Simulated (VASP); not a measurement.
# LaBeO3 in VASP: a series of runs

Runs on LaBeO3. Level: PBEsol. Tasks: single point.

Everything below comes from runs of VASP 6.6.1. Logs are shortened: lines on timing, memory, paths and dates and some standing lists are left out, and cuts for length are marked.

**1. The cell of the first run**

Symmetry: Pm-3m, No. 221, cubic system. The conventional cell has a = 3.708 Å, b = 3.708 Å, c = 3.708 Å, α = 90.00°, β = 90.00°, γ = 90.00°. La (site symmetry m-3m) has 12 O at 2.62 Å and 8 Be at 3.21 Å within 3.5 Å. Within 2.5 Å of Be (site symmetry m-3m) lie 6 O at 1.85 Å. O (site symmetry 4/mmm) has 2 Be at 1.85 Å within 2.5 Å.

**2. Single point, PBEsol**

Input file INCAR:

```
PREC = Accurate ; ENCUT = 520
EDIFF = 1E-6 ; ISMEAR = 1
SIGMA = 0.1 ; LREAL = False
LASPH = True ; NELM = 60
ALGO = Normal ; ISIF = 2
LWAVE = False ; LCHARG = True
GGA = PS ; LELF = True
LVHAR = True ; NBANDS = 24
```

Input file KPOINTS:

```
regular mesh
0
Gamma
  5 5 5
```

Input file POSCAR:

```
LaBeO3
1.0
    3.7075970000      0.0000000000      0.0000000000
    0.0000000000      3.7075970000      0.0000000000
    0.0000000000      0.0000000000      3.7075970000
La Be O
1 1 3
Direct
    0.0000000000      0.0000000000      0.0000000000
    0.5000000000      0.5000000000      0.5000000000
    0.5000000000      0.5000000000      0.0000000000
    0.5000000000      0.0000000000      0.5000000000
    0.0000000000      0.5000000000      0.5000000000
```

Potentials or basis: VASP PAW PBE potentials, release 64 (La, Be, O).

On the command line:

```bash
cat potpaw_PBE.64/La/POTCAR potpaw_PBE.64/Be/POTCAR potpaw_PBE.64/O/POTCAR > POTCAR
mpirun -np 1 vasp_std > vasp.out
```

OUTCAR:

```text
PREC = Accurate
   ENCUT = 520
   EDIFF = 1E-6
   ISMEAR = 1
   LREAL = False
   LASPH = True
   NELM = 60
   ISIF = 2
   GGA = PS

 ion  position               nearest neighbor table
   1  0.000  0.000  0.000-   3 2.62   4 2.62   5 2.62   4 2.62   5 2.62   3 2.62   5 2.62   5 2.62
                             3 2.62   4 2.62   4 2.62   3 2.62
   2  0.500  0.500  0.500-   3 1.85   4 1.85   5 1.85   3 1.85   4 1.85   5 1.85
   3  0.500  0.500  0.000-   2 1.85   2 1.85   1 2.62   1 2.62   1 2.62   1 2.62
   4  0.500  0.000  0.500-   2 1.85   2 1.85   1 2.62   1 2.62   1 2.62   1 2.62
   5  0.000  0.500  0.500-   2 1.85   2 1.85   1 2.62   1 2.62   1 2.62   1 2.62

  LATTYP: Found a simple cubic cell.
 ALAT       =     3.7075970000

  Lattice vectors:

 A1 = (   3.7075970000,   0.0000000000,   0.0000000000)
 A2 = (   0.0000000000,   3.7075970000,   0.0000000000)
 A3 = (   0.0000000000,   0.0000000000,   3.7075970000)

Analysis of symmetry for initial positions (statically):
=====================================================================
 Subroutine PRICEL returns:
 Original cell was already a primitive cell.

 Routine SETGRP: Setting up the symmetry group for a
 simple cubic supercell.

 Subroutine GETGRP returns: Found 48 space group operations
 (whereof 48 operations were pure point group operations)
 out of a pool of 48 trial point group operations.

The static configuration has the point symmetry O_h .

Analysis of symmetry for dynamics (positions and initial velocities):
=====================================================================
 Subroutine PRICEL returns:
 Original cell was already a primitive cell.

 Routine SETGRP: Setting up the symmetry group for a
 simple cubic supercell.

 Subroutine GETGRP returns: Found 48 space group operations
 (whereof 48 operations were pure point group operations)
 out of a pool of 48 trial point group operations.

The dynamic configuration has the point symmetry O_h .

 Subroutine INISYM returns: Found 48 space group operations
 (whereof 48 operations are pure point group operations),
 and found     1 'primitive' translations

----------------------------------------------------------------------------------------

                                     Primitive cell

  volume of cell :      50.9656

[... 78 lines left out ...]
   NELM   =     60;   NELMIN=  2; NELMDL= -5     # of ELM steps
   EDIFF  = 0.1E-05   stopping-criterion for ELM
   LREAL  =      F    real-space projection
   EDIFFG = 0.1E-04   stopping-criterion for IOM
   NSW    =      0    number of steps for IOM
   IBRION =     -1    ionic relax: 0-MD 1-quasi-New 2-CG
   NFREE  =      0    steps in history (QN), initial steepest desc. (CG)
   ISIF   =      2    stress and relaxation
   ISYM   =      2    0-nonsym 1-usesym 2-fastsym
   POTIM  = 0.5000    time-step for ionic-motion
   TEBEG  =    0.0;   TEEND  =   0.0 temperature during run
   PSTRESS=    0.0 pullay stress
   NELECT =      31.0000    total number of electrons
   NUPDOWN=      -1.0000    fix difference up-down
   EMIN   =  10.00;   EMAX   =-10.00  energy-range for DOS
   EFERMI =   0.00;   METHOD = LEGACY
   ISMEAR =     1;   SIGMA  =   0.10  broadening in eV -4-tet -1-fermi 0-gaus
   EFERMI_NEDOS =   21; number of points for ismear=-14 and -15
   IALGO  =     38    algorithm
   IMIX   =      4    mixing-type and parameters
     AMIX     =   0.40;   BMIX     =  1.00
     AMIX_MAG =   1.60;   BMIX_MAG =  1.00
  volume/ion in A,a.u.               =      10.19        68.79
  Fermi-wavevector in a.u.,A,eV,Ry     =   1.387084  2.621209 26.177650  1.924003
  Thomas-Fermi vector in A             =   2.511339
   LORBIT       =      0    0 simple, 1 ext, 2 COOP (PROOUT), +10 PAW based schemes
   GGA     = PS    functional components
   LHFCALC =     F    Hartree Fock is set to
   AEXX    =    0.0000 exact exchange contribution
   IVDW    =     0    specifies the selected vdW correction
   LEPSILON=     F    determine dielectric tensor
   LRPA    =     F    only Hartree local field effects (RPA)
 non-spin polarized calculation
 Methfessel and Paxton  Order N= 1 SIGMA  =   0.10
  energy-cutoff  :      520.00
  volume of cell :       50.97
 maximum number of plane-waves:      1385
 NGX is ok and might be reduce to    28
   NGX = 13   NGY = 13   NGZ = 13

 number of electron      30.9999983 magnetization

 Free energy of the ion-electron system (eV)
  ---------------------------------------------------
  ext. energy  EPLUGINS =         0.00000000
  ---------------------------------------------------
  free energy    TOTEN  =       -37.92353533 eV

  energy without entropy =      -37.91486367  energy(sigma->0) =      -37.92064478

 E-fermi :   6.8584     XC(G=0): -11.9791

 val. band max:        6.8207908179   @ k =   0.2000   0.0000   0.0000
 cond. band min:       6.8895479218   @ k =   0.4000   0.4000   0.2000
 fundamental gap:      0.0687571039
 Fermi energy:         6.8584375218

 k-point     1 :       0.0000    0.0000    0.0000
  band No.  band energies     occupation
      1     -23.0859      2.00000
      2     -10.8454      2.00000
      3      -8.7655      2.00000
      4      -8.7655      2.00000
      5      -6.6461      2.00000
      6      -6.6461      2.00000
[... 259 lines left out ...]
     23      12.5653      0.00000
     24      13.7782      0.00000

------------------------ aborting loop because EDIFF is reached ----------------------------------------

  FORCE on cell =-STRESS in cart. coord.  units (eV):
  Direction    XX          YY          ZZ          XY          YZ          ZX
  --------------------------------------------------------------------------------------
  -------------------------------------------------------------------------------------
  Total       -2.3013714     -2.3013714     -2.3013714      0.0000000      0.0000000      0.0000000
  in kB      -72.3468669    -72.3468669    -72.3468669      0.0000000      0.0000000      0.0000000
  external PRESSURE =     -72.3468669 kB  Pullay stress =       0.0000000 kB

 VOLUME and BASIS-vectors are now :
 -----------------------------------------------------------------------------
  energy-cutoff  :      520.00
  volume of cell :       50.97
      direct lattice vectors                 reciprocal lattice vectors
     3.707597000  0.000000000  0.000000000     0.269716477  0.000000000  0.000000000
     0.000000000  3.707597000  0.000000000     0.000000000  0.269716477  0.000000000
     0.000000000  0.000000000  3.707597000     0.000000000  0.000000000  0.269716477

 POSITION                                       TOTAL-FORCE (eV/Angst)
 -----------------------------------------------------------------------------------
      0.00000      0.00000      0.00000         0.000000      0.000000      0.000000
      1.85380      1.85380      1.85380         0.000000      0.000000      0.000000
      1.85380      1.85380      0.00000         0.000000      0.000000      0.000000
      1.85380      0.00000      1.85380         0.000000      0.000000      0.000000
      0.00000      1.85380      1.85380         0.000000      0.000000      0.000000
 -----------------------------------------------------------------------------------
    total drift:                                0.000000      0.000000      0.000000

  FREE ENERGIE OF THE ION-ELECTRON SYSTEM (eV)
  ---------------------------------------------------
  free  energy   TOTEN  =       -37.9235353288 eV

  energy  without entropy=      -37.9148636717  energy(sigma->0) =      -37.92064478
```

OSZICAR:

```text
N       E                     dE             d eps       ncg     rms          rms(c)
DAV:   1     0.262101098832E+03    0.26210E+03   -0.13399E+04   560   0.202E+03
DAV:   2     0.333598972345E+01   -0.25877E+03   -0.20532E+03   560   0.326E+02
DAV:   3    -0.375308581835E+02   -0.40867E+02   -0.39655E+02   688   0.144E+02
DAV:   4    -0.397416569968E+02   -0.22108E+01   -0.21663E+01   848   0.319E+01
DAV:   5    -0.398134742722E+02   -0.71817E-01   -0.70776E-01   632   0.466E+00    0.853E+00
DAV:   6    -0.379346970341E+02    0.18788E+01   -0.10750E+01   768   0.191E+01    0.374E+00
DAV:   7    -0.379309229551E+02    0.37741E-02   -0.43402E-01   736   0.467E+00    0.201E+00
DAV:   8    -0.379230029535E+02    0.79200E-02   -0.63288E-02   736   0.226E+00    0.333E-01
DAV:   9    -0.379227745323E+02    0.22842E-03   -0.81474E-03   760   0.615E-01    0.132E-01
DAV:  10    -0.379234341205E+02   -0.65959E-03   -0.25787E-03   616   0.307E-01    0.358E-02
DAV:  11    -0.379234812046E+02   -0.47084E-04   -0.41150E-04   928   0.106E-01    0.336E-02
DAV:  12    -0.379235305222E+02   -0.49318E-04   -0.21467E-04   584   0.780E-02    0.878E-03
DAV:  13    -0.379235339011E+02   -0.33789E-05   -0.26889E-05   880   0.270E-02    0.772E-03
DAV:  14    -0.379235353005E+02   -0.13994E-05   -0.10446E-05   576   0.181E-02    0.113E-03
DAV:  15    -0.379235353288E+02   -0.28295E-07   -0.38167E-07   376   0.600E-03
   1 F= -.37923535E+02 E0= -.37920645E+02  d E =-.867166E-02
```

Wall time 9.7 s (1 thread of Intel Xeon 6975P-C (Granite Rapids), shared host); peak memory 0.16 GiB.

What came out:

* Free energy: -37.9235 eV
* Pressure: -7.2 GPa
* Band gap on the k mesh: zero (an odd number of electrons rules out a gap without spin polarisation)

Caveat: the cell stands under tension; the PAW data sets were made with another functional, which shifts forces and pressure a little; spin-orbit coupling is left out, which moves the levels of the heavy elements; an odd number of electrons without spin polarisation forces a metal; a magnetic or distorted state may lie lower.

**3. Single point, PBEsol**

Input file INCAR:

```
SYSTEM = LaBeO3
ALGO = Normal
EDIFF = 1E-6
ENCUT = 520
GGA = PS
ISIF = 2
ISMEAR = 1
LASPH = .TRUE.
LCHARG = .TRUE.
LELF = .TRUE.
LREAL = .FALSE.
LVHAR = .TRUE.
LWAVE = .FALSE.
NBANDS = 24
NELM = 60
PREC = Accurate
SIGMA = 0.1
```

Input file KPOINTS:

```
k-points
0
G
  5 5 5
  0 0 0
```

POSCAR: that of step 2 with these lines changed.

```diff
@@ -12,2 +12,2 @@
     0.5000000000      0.0000000000      0.5000000000
-    0.0000000000      0.5000000000      0.5000000000
+    0.0050000000      0.5000000000      0.5000000000
```

Potentials or basis: VASP PAW PBE potentials, release 64 (La, Be, O).

On the command line:

```bash
cat potpaw_PBE.64/La/POTCAR potpaw_PBE.64/Be/POTCAR potpaw_PBE.64/O/POTCAR > POTCAR
mpirun -np 1 vasp_std > vasp.out
```

It took 15 s on 1 thread of Intel Xeon 6975P-C (Granite Rapids), shared host; peak memory 0.18 GiB.

The run converged. Its results:

```yaml
Free_energy: -37.9222 eV
Pressure: -7.2 GPa
Largest_force: 0.148 eV/Å
Band_gap_on_the_k_mesh: zero (an odd number of electrons rules out a gap without spin polarisation)
```

Forces on the atoms (eV/Å):
```
La   0.016  0.000  0.000
Be  -0.039  0.000  0.000
O    0.086  0.000  0.000
O    0.086  0.000  0.000
O   -0.148  0.000  0.000
```

Levels at points of the mesh, in eV from the Fermi level:
```tsv
k point	band 13	band 14	band 15	band 16	band 17	band 18	band 19	band 20
(0.00, 0.00, 0.00)	-1.37	0.24	0.24	0.24	3.81	3.81	5.28	5.53
```

Caveat: the cell stands under tension; the PAW data sets were made with another functional, which shifts forces and pressure a little; spin-orbit coupling is left out, which moves the levels of the heavy elements; an odd number of electrons without spin polarisation forces a metal; a magnetic or distorted state may lie lower.

**4. Single point, PBEsol**

Input file INCAR:

```
SYSTEM = LaBeO3
PREC = Accurate ; ENCUT = 520
EDIFF = 1E-7 ; ISMEAR = 1
SIGMA = 0.1 ; LREAL = .False.
LASPH = .True. ; NELM = 100
ALGO = Normal ; ISIF = 2
LWAVE = .False. ; LCHARG = .True.
GGA = PS ; LELF = .True.
LVHAR = .True. ; NBANDS = 24
```

Input file KPOINTS:

```
Automatic mesh
0
Gamma
  5 5 5
  0 0 0
```

POSCAR: that of step 3 with these lines changed.

```diff
@@ -12,2 +12,2 @@
     0.5000000000      0.0000000000      0.5000000000
-    0.0050000000      0.5000000000      0.5000000000
+    0.0150000000      0.5000000000      0.5000000000
```

On the command line:

```bash
cat potpaw_PBE.64/La/POTCAR potpaw_PBE.64/Be/POTCAR potpaw_PBE.64/O/POTCAR > POTCAR
mpirun -np 1 vasp_std > vasp.out
```

Wall time 14 s (1 thread of Intel Xeon 6975P-C (Granite Rapids), shared host); peak memory 0.17 GiB.

Results (log left out):

| Item | Value |
| --- | --- |
| Free energy | -37.9111 eV |
| Pressure | -7.1 GPa |
| Largest force | 0.448 eV/Å |
| Band gap on the k mesh | zero (an odd number of electrons rules out a gap without spin polarisation) |

Forces on the atoms (eV/Å):
```
La   0.047  0.000  0.000
Be  -0.113  0.000  0.000
O    0.257  0.000  0.000
O    0.257  0.000  0.000
O   -0.448  0.000  0.000
```

Stress tensor (GPa, compression positive):
```
-6.99  0.00  0.00
 0.00 -7.13  0.00
 0.00  0.00 -7.13
```

Levels at points of the mesh, in eV from the Fermi level:
```csv
k point,band 12,band 13,band 14,band 15,band 16,band 17,band 18,band 19,band 20,band 21
"(0.00, 0.00, 0.00)",-1.37,-1.37,0.23,0.24,0.24,3.81,3.81,5.28,5.52,5.52
```

Caveat: the cell stands under tension; the PAW data sets were made with another functional, which shifts forces and pressure a little; spin-orbit coupling is left out, which moves the levels of the heavy elements; an odd number of electrons without spin polarisation forces a metal; a magnetic or distorted state may lie lower.

(Continued in part 2 of 2.)

The gap in the log of VASP goes by the Fermi energy; the results here count the filled bands.